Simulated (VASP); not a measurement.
# LiGa3 (Pm-3m) in VASP: notebook

LiGa3 is run at these levels: r2SCAN; tasks: single point.

Program: VASP 6.6.1. These are calculated values, not measurements. Logs are shortened: lines on timing, memory, paths and dates and some standing lists are left out, and cuts for length are marked.

### 1 The cell of the first run

It takes space group Pm-3m (No. 221, cubic). Conventional cell: a = 3.902 Å, b = 3.902 Å, c = 3.902 Å, α = 90.00°, β = 90.00°, γ = 90.00°. Li (site symmetry m-3m) has 12 Ga at 2.76 Å within 3.6 Å. Within 3.6 Å of Ga (site symmetry 4/mmm) lie 4 Li at 2.76 Å and 8 Ga at 2.76 Å.

### 2 Single point, r2SCAN

POSCAR

```
LiGa3
1.0
    3.9016991872      0.0000000000      0.0000000000
    0.0000000000      3.9016991872      0.0000000000
    0.0000000000      0.0000000000      3.9016991872
Li Ga
1 3
Direct
    0.0000000000      0.0000000000      0.0000000000
    0.5000000000      0.0000000000      0.5000000000
    0.0000000000      0.5000000000      0.5000000000
    0.5000000000      0.5000000000      0.0000000000
```

INCAR.step1

```
ALGO = Normal
EDIFF = 1E-4
ENCUT = 520
GGA = PE
ISMEAR = 1
LASPH = T
LCHARG = F
LREAL = F
LWAVE = T
NBANDS = 29
NELM = 60
PREC = Accurate
SIGMA = 0.1
```

INCAR.step2

```
ALGO = Normal
EDIFF = 1E-6
ENCUT = 520
ISIF = 2
ISMEAR = 1
ISTART = 1
LASPH = T
LCHARG = T
LELF = T
LMIXTAU = T
LREAL = F
LVHAR = T
LWAVE = F
METAGGA = R2SCAN
NBANDS = 29
NELM = 60
PREC = Accurate
SIGMA = 0.1
```

KPOINTS

```
k-points
0
Gamma
  6 6 6
```

Potentials or basis: VASP PAW PBE potentials, release 64 (Li_sv, Ga_d).

Run with:

```sh
$ cat potpaw_PBE.64/Li_sv/POTCAR potpaw_PBE.64/Ga_d/POTCAR > POTCAR
$ cp INCAR.step1 INCAR
$ mpirun -np 1 vasp_std > vasp.out
$ cp INCAR.step2 INCAR
$ mpirun -np 1 vasp_std > vasp.out
```

OUTCAR:

```text
EDIFF = 1E-6
   ENCUT = 520
   ISIF = 2
   ISMEAR = 1
   ISTART = 1
   LASPH = T
   LREAL = F
   METAGGA = R2SCAN
   NELM = 60
   PREC = Accurate

 ion  position               nearest neighbor table
   1  0.000  0.000  0.000-   2 2.76   3 2.76   4 2.76   2 2.76   3 2.76   3 2.76   4 2.76   3 2.76
                             2 2.76   4 2.76   2 2.76   4 2.76
   2  0.500  0.000  0.500-   1 2.76   3 2.76   4 2.76   1 2.76   4 2.76   3 2.76   4 2.76   4 2.76
                             1 2.76   3 2.76   1 2.76   3 2.76
   3  0.000  0.500  0.500-   1 2.76   2 2.76   4 2.76   1 2.76   4 2.76   1 2.76   2 2.76   1 2.76
                             2 2.76   4 2.76   4 2.76   2 2.76
   4  0.500  0.500  0.000-   1 2.76   2 2.76   3 2.76   2 2.76   3 2.76   1 2.76   2 2.76   2 2.76
                             1 2.76   3 2.76   3 2.76   1 2.76

  LATTYP: Found a simple cubic cell.
 ALAT       =     3.9016991872

  Lattice vectors:

 A1 = (   3.9016991872,   0.0000000000,   0.0000000000)
 A2 = (   0.0000000000,   3.9016991872,   0.0000000000)
 A3 = (   0.0000000000,   0.0000000000,   3.9016991872)

Analysis of symmetry for initial positions (statically):
=====================================================================
 Subroutine PRICEL returns:
 Original cell was already a primitive cell.

 Routine SETGRP: Setting up the symmetry group for a
 simple cubic supercell.

 Subroutine GETGRP returns: Found 48 space group operations
 (whereof 48 operations were pure point group operations)
 out of a pool of 48 trial point group operations.

The static configuration has the point symmetry O_h .

Analysis of symmetry for dynamics (positions and initial velocities):
=====================================================================
 Subroutine PRICEL returns:
 Original cell was already a primitive cell.

 Routine SETGRP: Setting up the symmetry group for a
 simple cubic supercell.

 Subroutine GETGRP returns: Found 48 space group operations
 (whereof 48 operations were pure point group operations)
 out of a pool of 48 trial point group operations.

The dynamic configuration has the point symmetry O_h .

 Subroutine INISYM returns: Found 48 space group operations
 (whereof 48 operations are pure point group operations),
 and found     1 'primitive' translations

----------------------------------------------------------------------------------------

                                     Primitive cell

  volume of cell :      59.3966

  direct lattice vectors                    reciprocal lattice vectors
     3.901699187  0.000000000  0.000000000     0.256298590  0.000000000  0.000000000
     0.000000000  3.901699187  0.000000000     0.000000000  0.256298590  0.000000000
     0.000000000  0.000000000  3.901699187     0.000000000  0.000000000  0.256298590

  length of vectors
     3.901699187  3.901699187  3.901699187     0.256298590  0.256298590  0.256298590

  position of ions in fractional coordinates (direct lattice)
     0.000000000  0.000000000  0.000000000
     0.500000000  0.000000000  0.500000000
     0.000000000  0.500000000  0.500000000
     0.500000000  0.500000000  0.000000000

  ion indices of the primitive-cell ions
   primitive index   ion index
                 1           1
                 2           2
                 3           3
                 4           4

----------------------------------------------------------------------------------------

 KPOINTS: k-points

Automatic generation of k-mesh.
 Grid dimensions read from file:
 generate k-points for:    6    6    6

 Generating k-lattice:

  Cartesian coordinates                     Fractional coordinates (reciprocal lattice)
     0.042716432  0.000000000  0.000000000     0.166666667  0.000000000  0.000000000
     0.000000000  0.042716432  0.000000000     0.000000000  0.166666667  0.000000000
     0.000000000  0.000000000  0.042716432     0.000000000  0.000000000  0.166666667

  Length of vectors
     0.042716432  0.042716432  0.042716432

  Shift w.r.t. Gamma in fractional coordinates (k-lattice)
     0.000000000  0.000000000  0.000000000

 Subroutine IBZKPT returns following result:
 ===========================================

 Found     20 irreducible k-points:

 Following reciprocal coordinates:
            Coordinates               Weight
  0.000000  0.000000  0.000000      1.000000
  0.166667  0.000000  0.000000      6.000000
  0.333333  0.000000  0.000000      6.000000
  0.500000  0.000000  0.000000      3.000000
  0.166667  0.166667  0.000000     12.000000
  0.333333  0.166667  0.000000     24.000000
[... 12 lines left out ...]
  0.500000  0.500000  0.333333      6.000000
  0.500000  0.500000  0.500000      1.000000
   k-points           NKPTS =     20   k-points in BZ     NKDIM =     20   number of bands    NBANDS=     29
   number of dos      NEDOS =    301   number of ions     NIONS =      4
   total plane-waves  NPLWV =  27000
   dimension x,y,z NGX =    30 NGY =   30 NGZ =   30
   dimension x,y,z NGXF=    60 NGYF=   60 NGZF=   60
   ions per type =               1   3
   NGX,Y,Z   is equivalent  to a cutoff of  12.78, 12.78, 12.78 a.u.
   NGXF,Y,Z  is equivalent  to a cutoff of  25.57, 25.57, 25.57 a.u.
 SYSTEM =  unknown system
   PREC   = accura    normal or accurate (medium, high low for compatibility)
   ISTART =      1    job   : 0-new  1-cont  2-samecut
   ICHARG =      0    charge: 1-file 2-atom 10-const
   ISPIN  =      1    spin polarized calculation?
   LNONCOLLINEAR =      F non collinear calculations
   LSORBIT =      F    spin-orbit coupling
   LASPH  =      T    aspherical Exc in radial PAW
   ENCUT  =  520.0 eV  38.22 Ry    6.18 a.u.   7.25  7.25  7.25*2*pi/ulx,y,z
   NELM   =     60;   NELMIN=  2; NELMDL=  0     # of ELM steps
   EDIFF  = 0.1E-05   stopping-criterion for ELM
   LREAL  =      F    real-space projection
   EDIFFG = 0.1E-04   stopping-criterion for IOM
   NSW    =      0    number of steps for IOM
   IBRION =     -1    ionic relax: 0-MD 1-quasi-New 2-CG
   NFREE  =      0    steps in history (QN), initial steepest desc. (CG)
   ISIF   =      2    stress and relaxation
   ISYM   =      2    0-nonsym 1-usesym 2-fastsym
   POTIM  = 0.5000    time-step for ionic-motion
   TEBEG  =    0.0;   TEEND  =   0.0 temperature during run
   PSTRESS=    0.0 pullay stress
   NELECT =      42.0000    total number of electrons
   NUPDOWN=      -1.0000    fix difference up-down
   EMIN   =  10.00;   EMAX   =-10.00  energy-range for DOS
   EFERMI =   0.00;   METHOD = LEGACY
   ISMEAR =     1;   SIGMA  =   0.10  broadening in eV -4-tet -1-fermi 0-gaus
   EFERMI_NEDOS =   21; number of points for ismear=-14 and -15
   IALGO  =     38    algorithm
   IMIX   =      4    mixing-type and parameters
     AMIX     =   0.40;   BMIX     =  1.00
     AMIX_MAG =   1.60;   BMIX_MAG =  1.00
  volume/ion in A,a.u.               =      14.85       100.21
  Fermi-wavevector in a.u.,A,eV,Ry     =   1.458492  2.756151 28.942311  2.127200
  Thomas-Fermi vector in A             =   2.575170
   LORBIT       =      0    0 simple, 1 ext, 2 COOP (PROOUT), +10 PAW based schemes
   METAGGA = R2SCAN    functional components
   LHFCALC =     F    Hartree Fock is set to
   AEXX    =    0.0000 exact exchange contribution
   IVDW    =     0    specifies the selected vdW correction
   LEPSILON=     F    determine dielectric tensor
   LRPA    =     F    only Hartree local field effects (RPA)
 non-spin polarized calculation
 Methfessel and Paxton  Order N= 1 SIGMA  =   0.10
  energy-cutoff  :      520.00
  volume of cell :       59.40
 maximum number of plane-waves:      1628
 NGX is ok and might be reduce to    30
   NGX = 15   NGY = 15   NGZ = 15

 number of electron      41.9999954 magnetization

 Free energy of the ion-electron system (eV)
  ---------------------------------------------------
  ext. energy  EPLUGINS =         0.00000000
  ---------------------------------------------------
  free energy    TOTEN  =       -37.16468921 eV

  energy without entropy =      -37.15959108  energy(sigma->0) =      -37.16298984

 E-fermi :   6.3849     XC(G=0): -12.3413

 val. band max:        6.3704750010   @ k =   0.5000   0.1667   0.0000
 cond. band min:       6.4172864440   @ k =   0.1667   0.1667   0.0000
 fundamental gap:      0.0468114431
 Fermi energy:         6.3848698317

 k-point     1 :       0.0000    0.0000    0.0000
  band No.  band energies     occupation
      1     -41.9755      2.00000
      2      -9.6008      2.00000
      3      -9.5651      2.00000
      4      -9.5651      2.00000
      5      -9.5651      2.00000
      6      -9.4084      2.00000
[... 21 lines left out ...]
     28      14.4242      0.00000
     29      14.4242      0.00000

 k-point     2 :       0.1667    0.0000    0.0000
  band No.  band energies     occupation
      1     -41.9754      2.00000
      2      -9.5666      2.00000
      3      -9.5564      2.00000
      4      -9.5305      2.00000
      5      -9.5305      2.00000
      6      -9.4008      2.00000
[... 21 lines left out ...]
     28      14.1824      0.00000
     29      14.1824      0.00000

 k-point     3 :       0.3333    0.0000    0.0000
  band No.  band energies     occupation
      1     -41.9752      2.00000
      2      -9.5376      2.00000
      3      -9.4866      2.00000
      4      -9.4338      2.00000
      5      -9.4338      2.00000
      6      -9.3810      2.00000
[... 21 lines left out ...]
     28      14.9835      0.00000
     29      14.9835      0.00000

 k-point     4 :       0.5000    0.0000    0.0000
  band No.  band energies     occupation
      1     -41.9751      2.00000
      2      -9.5275      2.00000
      3      -9.4408      2.00000
      4      -9.3550      2.00000
      5      -9.3277      2.00000
      6      -9.3277      2.00000
[... 469 lines left out ...]
     28      17.2671      0.00000
     29      18.1690      0.00000

 k-point    19 :       0.5000    0.5000    0.3333
  band No.  band energies     occupation
      1     -41.9744      2.00000
      2      -9.4565      2.00000
      3      -9.4545      2.00000
      4      -9.4545      2.00000
      5      -9.4282      2.00000
      6      -9.3529      2.00000
[... 21 lines left out ...]
     28      19.0367      0.00000
     29      19.6435      0.00000

 k-point    20 :       0.5000    0.5000    0.5000
  band No.  band energies     occupation
      1     -41.9742      2.00000
      2      -9.4778      2.00000
      3      -9.4778      2.00000
      4      -9.4778      2.00000
      5      -9.4489      2.00000
      6      -9.3577      2.00000
[... 21 lines left out ...]
     28      19.9473      0.00000
     29      19.9473      0.00000

------------------------ aborting loop because EDIFF is reached ----------------------------------------

  FORCE on cell =-STRESS in cart. coord.  units (eV):
  Direction    XX          YY          ZZ          XY          YZ          ZX
  --------------------------------------------------------------------------------------
  -------------------------------------------------------------------------------------
  Total        1.8698423      1.8698423      1.8698423      0.0000000      0.0000000     -0.0000000
  in kB       50.4375775     50.4375775     50.4375775      0.0000000      0.0000000     -0.0000000
  external PRESSURE =      50.4375775 kB  Pullay stress =       0.0000000 kB

 VOLUME and BASIS-vectors are now :
 -----------------------------------------------------------------------------
  energy-cutoff  :      520.00
  volume of cell :       59.40
      direct lattice vectors                 reciprocal lattice vectors
     3.901699187  0.000000000  0.000000000     0.256298590  0.000000000  0.000000000
     0.000000000  3.901699187  0.000000000     0.000000000  0.256298590  0.000000000
     0.000000000  0.000000000  3.901699187     0.000000000  0.000000000  0.256298590

 POSITION                                       TOTAL-FORCE (eV/Angst)
 -----------------------------------------------------------------------------------
      0.00000      0.00000      0.00000         0.000000      0.000000      0.000000
      1.95085      0.00000      1.95085         0.000000      0.000000      0.000000
      0.00000      1.95085      1.95085         0.000000      0.000000      0.000000
      1.95085      1.95085      0.00000         0.000000      0.000000      0.000000
 -----------------------------------------------------------------------------------
    total drift:                                0.000000      0.000000     -0.000000

  FREE ENERGIE OF THE ION-ELECTRON SYSTEM (eV)
  ---------------------------------------------------
  free  energy   TOTEN  =       -37.1646892124 eV

  energy  without entropy=      -37.1595910824  energy(sigma->0) =      -37.16298984
```

It took 2.4 min on 1 thread of Intel Xeon Platinum 8559C (Emerald Rapids), shared host; peak memory 0.18 GiB.

Results:

```yaml
Free_energy: -37.1647 eV
Band_gap_on_the_k_mesh: zero (band 21 reaches 8.86 eV, above the bottom of band 22 at 2.30 eV)
```

Levels at points of the mesh, in eV from the Fermi level:
```tsv
k point	band 18	band 19	band 20	band 21	band 22	band 23	band 24	band 25
(0.00, 0.00, 0.00)	-2.61	-2.61	-2.61	-1.49	-1.49	3.68	6.65	6.65
(0.50, 0.00, 0.00)	-8.74	-0.35	-0.35	0.04	1.18	1.18	1.94	2.64
(0.50, 0.50, 0.00)	-7.33	-7.33	-4.31	2.47	2.72	2.72	3.22	4.15
(0.50, 0.50, 0.50)	-5.13	-5.13	-5.13	-4.09	-4.09	-4.09	2.95	12.98
```

Caveat: the cutoff is under 1.25 times the usual one of these potentials, so pressure, stress and relaxed cells hold a basis-set (Pulay) error; the PAW data sets were made with another functional, which shifts forces and pressure a little.

### 3 Single point, r2SCAN

This run uses another cell than the first one, of 15.52 Å³/atom, 1.045 times its volume.

POSCAR

```
LiGa3
1.0
    3.9599420902      0.0000000000      0.0000000000
    0.0000000000      3.9599420902      0.0000000000
    0.0000000000      0.0000000000      3.9599420902
Li Ga
1 3
Direct
    0.0000000000      0.0000000000      0.0000000000
    0.5000000000      0.0000000000      0.5000000000
    0.0000000000      0.5000000000      0.5000000000
    0.5000000000      0.5000000000      0.0000000000
```

INCAR.step1

```
SYSTEM = LiGa3
  PREC = Accurate
  ENCUT = 520
  ISMEAR = 1
  SIGMA = 0.1
  LREAL = .False.
  LASPH = .True.
  NELM = 60
  NBANDS = 29
  GGA = PE
  ALGO = Normal
  EDIFF = 1E-4
  LWAVE = .True.
  LCHARG = .False.
```

INCAR.step2

```
SYSTEM = LiGa3
  PREC = Accurate
  ENCUT = 520
  EDIFF = 1E-7
  ISMEAR = 1
  SIGMA = 0.1
  LREAL = .False.
  LASPH = .True.
  NELM = 60
  ALGO = Normal
  ISIF = 2
  LWAVE = .False.
  LCHARG = .False.
  METAGGA = R2SCAN
  LMIXTAU = .True.
  NBANDS = 29
  ISTART = 1
```

KPOINTS

```
Automatic mesh
0
Gamma
  6 6 6
  0 0 0
```

Potentials or basis: VASP PAW PBE potentials, release 64 (Li_sv, Ga_d).

Run with:

```sh
$ cat potpaw_PBE.64/Li_sv/POTCAR potpaw_PBE.64/Ga_d/POTCAR > POTCAR
$ cp INCAR.step1 INCAR
$ mpirun -np 1 vasp_std > vasp.out
$ cp INCAR.step2 INCAR
$ mpirun -np 1 vasp_std > vasp.out
```

Run time: 89 s. Hardware: 1 thread of Intel Xeon Platinum 8559C (Emerald Rapids), shared host; peak memory 0.19 GiB.

It converged, with:

```yaml
Free_energy: -37.2289 eV
Band_gap_on_the_k_mesh: zero (band 21 reaches 8.38 eV, above the bottom of band 22 at 2.08 eV)
```

Levels at points of the mesh, in eV from the Fermi level:
| k point | band 18 | band 19 | band 20 | band 21 | band 22 | band 23 | band 24 | band 25 |
| --- | --- | --- | --- | --- | --- | --- | --- | --- |
| (0.00, 0.00, 0.00) | -2.46 | -2.46 | -2.46 | -1.60 | -1.60 | 3.64 | 6.44 | 6.44 |
| (0.50, 0.00, 0.00) | -8.49 | -0.29 | -0.29 | -0.20 | 1.21 | 1.21 | 1.95 | 2.65 |
| (0.50, 0.50, 0.00) | -7.15 | -7.15 | -4.12 | 2.43 | 2.68 | 2.68 | 3.04 | 3.97 |
| (0.50, 0.50, 0.50) | -5.10 | -5.10 | -5.08 | -3.87 | -3.87 | -3.87 | 2.89 | 12.50 |

Caveat: the cutoff is under 1.25 times the usual one of these potentials, so pressure, stress and relaxed cells hold a basis-set (Pulay) error; the PAW data sets were made with another functional, which shifts forces and pressure a little.
